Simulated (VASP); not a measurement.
**Vibrations of SnS2 at several levels of theory**

How much do the zone-centre frequencies of SnS2 depend on the functional? The starting structure is a cell with measured lattice constants from the literature and the atomic positions of a computed structure of the Materials Project.

Program: VASP 6.6.1. Level of theory: Kohn-Sham DFT with plane waves and PAW; LDA, PBEsol, PBE and PBEsol + D3(BJ). Results are calculated unless marked as measured.

**1. The starting structure**

It takes space group P-3m1 (No. 164, trigonal). Conventional cell: a = 3.646 Å, b = 3.646 Å, c = 5.893 Å, α = 90.00°, β = 90.00°, γ = 120.00°. Nearest to Sn lie 6 S at 2.52 Å. Nearest to S lie 3 Sn at 2.52 Å. Farther neighbours and most contacts between anions are not listed.

Structure file:

```xyz
3
Lattice="3.6456 0.0000 0.0000 -1.8228 3.1572 0.0000 0.0000 0.0000 5.8934" Properties=species:S:1:pos:R:3 pbc="T T T"
Sn    0.0000    0.0000    0.0000
S     1.8228    1.0524    4.5105
S     0.0000    2.1048    1.3829
```

**2. Modes with LDA**

LDA, the lowest rung, knows the local density alone. The cell comes from a relaxation at this level, not shown (65.06 Å³).

The input, INCAR:

```
SYSTEM = SnS2
PREC = Accurate
ENCUT = 450
EDIFF = 1E-08
NELM = 100
ISMEAR = 0
SIGMA = 0.03
LREAL = .FALSE.
ALGO = Normal
GGA = CA
NBANDS = 19
LORBIT = 11
LWAVE = .FALSE.
LCHARG = .FALSE.
KPAR = 4
IBRION = 8
LEPSILON = .TRUE.
LPEAD = .TRUE.
ISIF = 2
```

The input, POSCAR:

```
SnS2
1.0
    3.6315740732      0.0000000000      0.0000000000
   -1.8157870366      3.1450354031      0.0000000000
    0.0000000000      0.0000000000      5.6964194191
Sn S
1 2
Direct
    0.0000000000      0.0000000000      0.0000000000
    0.6666666667      0.3333333333      0.7424666717
    0.3333333333      0.6666666667      0.2575333283
```

The input, KPOINTS:

```
Automatic mesh
0
Gamma
10 10 6
0 0 0
```

Potentials, in the order of the species: Sn_d and S (LDA family, release 64).

Command:

```console
> mpirun -np 4 vasp_std
```

The program printed:

```text
[banner, memory and clock lines left out]
running    4 mpi-ranks, on    1 nodes
 distrk:  each k-point on    1 cores,    4 groups
 distr:  one band on    1 cores,    1 groups

 POSCAR found type information on POSCAR SnS
 POSCAR found :  2 types and       3 ions
 LDA part: xc-table for (Slater(with rela. corr.)+CA(PZ))
 , standard interpolation
 POSCAR, INCAR and KPOINTS ok, starting setup
 FFT: planning ... GRIDC
 FFT: planning ... GRID_SOFT
 FFT: planning ... GRID
 WAVECAR not read
 entering main loop
       N       E                     dE             d eps       ncg     rms          rms(c)
DAV:   1     0.198464955712E+03    0.19846E+03   -0.11619E+04  2825   0.149E+03
DAV:   2     0.705486243167E+01   -0.19141E+03   -0.18480E+03  2956   0.392E+02
DAV:   3    -0.148307555349E+02   -0.21886E+02   -0.21428E+02  3447   0.117E+02
DAV:   4    -0.155713431525E+02   -0.74059E+00   -0.73924E+00  3324   0.225E+01
DAV:   5    -0.155921846101E+02   -0.20841E-01   -0.20839E-01  3947   0.387E+00    0.892E+00
DAV:   6    -0.151225397372E+02    0.46964E+00   -0.92680E-01  4171   0.108E+01    0.625E+00
DAV:   7    -0.150778611901E+02    0.44679E-01   -0.26284E-01  3440   0.328E+00    0.180E+00
DAV:   8    -0.150730863886E+02    0.47748E-02   -0.25917E-02  3711   0.157E+00    0.611E-01
DAV:   9    -0.150726744528E+02    0.41194E-03   -0.20366E-03  3126   0.344E-01    0.154E-01
DAV:  10    -0.150726708721E+02    0.35807E-05   -0.33512E-04  3591   0.124E-01    0.689E-02
DAV:  11    -0.150726715276E+02   -0.65553E-06   -0.23762E-05  3045   0.314E-02    0.130E-02
DAV:  12    -0.150726711660E+02    0.36167E-06   -0.20682E-06  3562   0.994E-03    0.975E-03
DAV:  13    -0.150726712893E+02   -0.12335E-06   -0.52421E-07  3568   0.705E-03    0.213E-03
DAV:  14    -0.150726712830E+02    0.63337E-08   -0.58538E-08  3069   0.154E-03
   1 F= -.15072671E+02 E0= -.15072671E+02  d E =-.292462E-24
 Linear response reoptimize wavefunctions to high precision
DAV:   1    -0.150726712828E+02    0.22328E-09   -0.55441E-09  3081   0.601E-04
DAV:   2    -0.150726712828E+02   -0.11369E-10   -0.27736E-10  1746   0.129E-04
 Linear response to external field (no local field effect), progress :
  Direction:   1
       N       E                     dE             d eps       ncg     rms          rms(c)
RMM:   1    -0.635404757881E+00   -0.63540E+00    0.14762E+00  2507   0.102E+01
RMM:   2    -0.162251367221E+01   -0.98711E+00   -0.19663E-01  3180   0.239E+00
RMM:   3    -0.163212525162E+01   -0.96116E-02   -0.13926E-02  3248   0.542E-01
RMM:   4    -0.163229701575E+01   -0.17176E-03   -0.84836E-04  3291   0.149E-01
RMM:   5    -0.163231563631E+01   -0.18621E-04   -0.83424E-05  3446   0.397E-02
RMM:   6    -0.163231671905E+01   -0.10827E-05   -0.54128E-06  3355   0.109E-02
RMM:   7    -0.163231678884E+01   -0.69788E-07   -0.57996E-07  3478   0.344E-03
RMM:   8    -0.163231679615E+01   -0.73107E-08    0.41223E-08  3163   0.923E-04
 change of polarisation eV/A/(eV/A) component  1 :     3.265    -0.869    -0.136
 dielectric tensor                  component  1 :    10.080    -2.416    -0.379
 Linear response to external field (no local field effect), progress :
  Direction:   2
       N       E                     dE             d eps       ncg     rms          rms(c)
RMM:   1    -0.665870548504E+00   -0.66587E+00    0.11300E+00  2525   0.100E+01
RMM:   2    -0.159624640246E+01   -0.93038E+00   -0.16817E-01  3208   0.233E+00
RMM:   3    -0.160855046304E+01   -0.12304E-01   -0.14790E-02  3270   0.531E-01
RMM:   4    -0.160870025244E+01   -0.14979E-03   -0.80050E-04  3287   0.142E-01
RMM:   5    -0.160871718909E+01   -0.16937E-04   -0.84924E-05  3473   0.372E-02
RMM:   6    -0.160871803030E+01   -0.84121E-06   -0.40257E-06  3362   0.959E-03
RMM:   7    -0.160871810588E+01   -0.75578E-07   -0.49454E-07  3479   0.312E-03
RMM:   8    -0.160871811066E+01   -0.47889E-08   -0.30648E-07  3152   0.881E-04
RMM:   9    -0.160871810796E+01    0.27000E-08   -0.52247E-07  2379   0.256E-04
RMM:  10    -0.160871811133E+01   -0.33705E-08   -0.63585E-07  1130   0.135E-04
RMM:  11    -0.160871811182E+01   -0.48492E-09   -0.85424E-08   623   0.112E-04
 change of polarisation eV/A/(eV/A) component  2 :    -0.869     3.217    -0.361
 dielectric tensor                  component  2 :    -2.416     9.949    -1.003
 Linear response to external field (no local field effect), progress :
  Direction:   3
       N       E                     dE             d eps       ncg     rms          rms(c)
RMM:   1    -0.692233502425E+00   -0.69223E+00    0.31764E-01  2514   0.951E+00
RMM:   2    -0.160927462596E+01   -0.91704E+00   -0.20998E-01  3232   0.232E+00
RMM:   3    -0.161849075679E+01   -0.92161E-02   -0.92427E-03  3233   0.491E-01
RMM:   4    -0.161867751713E+01   -0.18676E-03   -0.57869E-04  3249   0.131E-01
RMM:   5    -0.161869206310E+01   -0.14546E-04   -0.57220E-05  3410   0.356E-02
RMM:   6    -0.161869294560E+01   -0.88250E-06   -0.51347E-06  3335   0.986E-03
RMM:   7    -0.161869303579E+01   -0.90185E-07   -0.19007E-06  3386   0.313E-03
RMM:   8    -0.161869303992E+01   -0.41316E-08    0.11174E-06  3036   0.899E-04
RMM:   9    -0.161869303714E+01    0.27725E-08   -0.52965E-07  2214   0.255E-04
RMM:  10    -0.161869304137E+01   -0.42246E-08   -0.11716E-07  1081   0.121E-04
RMM:  11    -0.161869304177E+01   -0.40201E-09   -0.77621E-08   623   0.944E-05
[...]
RMM:   4    -0.215145074177E+00    0.28695E-03   -0.85867E-05 13183   0.748E-02    0.173E-02
RMM:   5    -0.215092287734E+00    0.52786E-04   -0.10133E-05 13437   0.237E-02    0.622E-03
RMM:   6    -0.215099854618E+00   -0.75669E-05   -0.10091E-06 13910   0.834E-03    0.206E-03
RMM:   7    -0.215104550180E+00   -0.46956E-05   -0.37273E-07 13990   0.301E-03    0.936E-04
RMM:   8    -0.215107196942E+00   -0.26468E-05   -0.22936E-07 14053   0.127E-03    0.627E-05
RMM:   9    -0.215106486646E+00    0.71030E-06   -0.12519E-07 14075   0.525E-04    0.551E-05
RMM:  10    -0.215106416719E+00    0.69927E-07   -0.29735E-08 14300   0.259E-04    0.137E-05
RMM:  11    -0.215106349170E+00    0.67550E-07   -0.53439E-09 14419   0.133E-04    0.414E-06
RMM:  12    -0.215106331454E+00    0.17716E-07    0.43293E-09 14390   0.758E-05    0.431E-06
RMM:  13    -0.215106362307E+00   -0.30854E-07    0.26974E-09 13102   0.500E-05    0.961E-06
RMM:  14    -0.215106348521E+00    0.13786E-07    0.55533E-09 12847   0.359E-05    0.545E-06
RMM:  15    -0.215106334777E+00    0.13744E-07    0.16124E-09 12123   0.281E-05    0.385E-06
RMM:  16    -0.215106341793E+00   -0.70160E-08    0.55085E-10  8931   0.235E-05    0.410E-06
 first order change of Fermi-energy  -0.13740E-03
 force on displaced ion       1 direction 1 :  -6.491   0.000   0.000
 Born effective charge ion    1 direction 1 :   4.917   0.000   0.000
 Linear response progress:
  Degree of freedom:   2/  4
       N       E                     dE             d eps       ncg     rms          rms(c)
RMM:   1    -0.226272318924E+00   -0.22627E+00    0.11398E+00  3369   0.152E+01
RMM:   2    -0.230516358373E+00   -0.42440E-02   -0.15922E-02  4957   0.968E-01    0.213E-01
RMM:   3    -0.229503276985E+00    0.10131E-02   -0.92327E-04  5278   0.279E-01    0.121E-01
RMM:   4    -0.228827853673E+00    0.67542E-03   -0.28770E-04  5444   0.113E-01    0.396E-02
RMM:   5    -0.228573010364E+00    0.25484E-03   -0.64297E-05  5525   0.528E-02    0.131E-02
RMM:   6    -0.228556081245E+00    0.16929E-04   -0.85310E-06  5659   0.179E-02    0.616E-03
RMM:   7    -0.228597274950E+00   -0.41194E-04   -0.17114E-06  5520   0.795E-03    0.103E-03
RMM:   8    -0.228592475786E+00    0.47992E-05   -0.23129E-07  5474   0.271E-03    0.735E-04
RMM:   9    -0.228597454837E+00   -0.49791E-05   -0.36760E-07  5850   0.901E-04    0.135E-04
RMM:  10    -0.228596501213E+00    0.95362E-06    0.12493E-07  5863   0.363E-04    0.839E-05
RMM:  11    -0.228597078184E+00   -0.57697E-06    0.11843E-07  5957   0.166E-04    0.160E-05
RMM:  12    -0.228597049672E+00    0.28511E-07   -0.19721E-08  5969   0.769E-05    0.240E-05
RMM:  13    -0.228597145160E+00   -0.95488E-07    0.38952E-08  5919   0.458E-05    0.316E-06
RMM:  14    -0.228597156999E+00   -0.11839E-07   -0.84295E-11  5903   0.324E-05    0.295E-06
RMM:  15    -0.228597177188E+00   -0.20189E-07   -0.10317E-08  5405   0.276E-05    0.636E-07
RMM:  16    -0.228597169807E+00    0.73813E-08   -0.59193E-09  4163   0.253E-05    0.346E-07
 first order change of Fermi-energy   0.75878E-04
 force on displaced ion       1 direction 3 :  -0.000   0.000 -17.419
 Born effective charge ion    1 direction 3 :   0.000  -0.000   2.122
 Linear response progress:
  Degree of freedom:   3/  4
       N       E                     dE             d eps       ncg     rms          rms(c)
RMM:   1    -0.101357923024E+00   -0.10136E+00    0.15839E-02 26566   0.190E+00
RMM:   2    -0.100785038820E+00    0.57288E-03   -0.21992E-03 20261   0.367E-01    0.126E-01
RMM:   3    -0.101184107311E+00   -0.39907E-03   -0.43450E-04 22330   0.118E-01    0.550E-02
RMM:   4    -0.101528518086E+00   -0.34441E-03   -0.88649E-05 22307   0.576E-02    0.129E-02
RMM:   5    -0.101547414899E+00   -0.18897E-04   -0.69484E-06 23190   0.165E-02    0.676E-03
RMM:   6    -0.101531152907E+00    0.16262E-04   -0.43155E-07 23310   0.450E-03    0.336E-03
RMM:   7    -0.101538367850E+00   -0.72149E-05    0.25365E-08 23503   0.164E-03    0.702E-04
RMM:   8    -0.101537727600E+00    0.64025E-06    0.23148E-06 25172   0.565E-04    0.215E-04
RMM:   9    -0.101537051871E+00    0.67573E-06    0.79709E-07 23809   0.192E-04    0.771E-05
RMM:  10    -0.101537260434E+00   -0.20856E-06    0.79551E-08 24415   0.845E-05    0.517E-06
RMM:  11    -0.101537268292E+00   -0.78582E-08    0.29888E-07 25036   0.437E-05    0.333E-06
RMM:  12    -0.101537248706E+00    0.19587E-07    0.60453E-08 23213   0.290E-05    0.810E-07
RMM:  13    -0.101537252482E+00   -0.37763E-08   -0.16216E-08 19187   0.255E-05    0.356E-07
 first order change of Fermi-energy   0.11364E-04
 force on displaced ion       2 direction 1 :  -4.285   0.000   0.000
 Born effective charge ion    2 direction 1 :  -2.459  -0.001  -0.000
 Linear response progress:
  Degree of freedom:   4/  4
       N       E                     dE             d eps       ncg     rms          rms(c)
RMM:   1    -0.123786512785E+00   -0.12379E+00    0.70915E-03  6198   0.202E+00
RMM:   2    -0.120774425322E+00    0.30121E-02   -0.29325E-03  4989   0.333E-01    0.177E-01
RMM:   3    -0.120699585757E+00    0.74840E-04   -0.38782E-04  5296   0.109E-01    0.747E-02
RMM:   4    -0.120756270035E+00   -0.56684E-04   -0.73298E-05  5391   0.520E-02    0.316E-02
RMM:   5    -0.120805736913E+00   -0.49467E-04   -0.19989E-05  5335   0.256E-02    0.937E-03
RMM:   6    -0.120802280997E+00    0.34559E-05   -0.16439E-06  5399   0.739E-03    0.245E-03
RMM:   7    -0.120803884482E+00   -0.16035E-05   -0.79610E-08  5379   0.204E-03    0.986E-04
RMM:   8    -0.120806810733E+00   -0.29263E-05    0.78514E-08  5421   0.766E-04    0.183E-04
RMM:   9    -0.120806616956E+00    0.19378E-06    0.15343E-06  5555   0.307E-04    0.950E-05
RMM:  10    -0.120806427239E+00    0.18972E-06   -0.14645E-07  5753   0.124E-04    0.127E-05
RMM:  11    -0.120806441251E+00   -0.14012E-07   -0.36517E-07  5784   0.529E-05    0.570E-06
RMM:  12    -0.120806438765E+00    0.24868E-08   -0.12408E-07  5707   0.346E-05    0.282E-06
RMM:  13    -0.120806451690E+00   -0.12925E-07   -0.14028E-07  5323   0.293E-05    0.121E-06
RMM:  14    -0.120806446041E+00    0.56490E-08   -0.12437E-07  3910   0.277E-05    0.332E-07
RMM:  15    -0.120806450301E+00   -0.42603E-08   -0.12313E-07  3208   0.268E-05    0.933E-08
 first order change of Fermi-energy   0.76094E+00
 force on displaced ion       2 direction 3 :   0.000   0.000  -9.955
 Born effective charge ion    2 direction 3 :   0.000   0.000  -1.064
 Born effective charges drift removed
 Linear response finished
```

Wall time 16 min (4 MPI ranks of AMD EPYC 7R43, shared host); peak memory 2.9 GiB.

The logs omit lines about the potential files and the build; timing stands in the text.

[end of part 1 of 3]

[Lines on the potential files, build, host, timing and source positions are cut from VASP's logs without a mark.]

[Logs are printed without paths, hosts, clocks, repeated set-up lines and the standing remarks that a program may print on its own settings, such as how far it seeks lower states.]

[Hosts, paths, dates, database ids (printed as entryN), source tags and the programs' standing remarks are cut or masked in the printed files.]
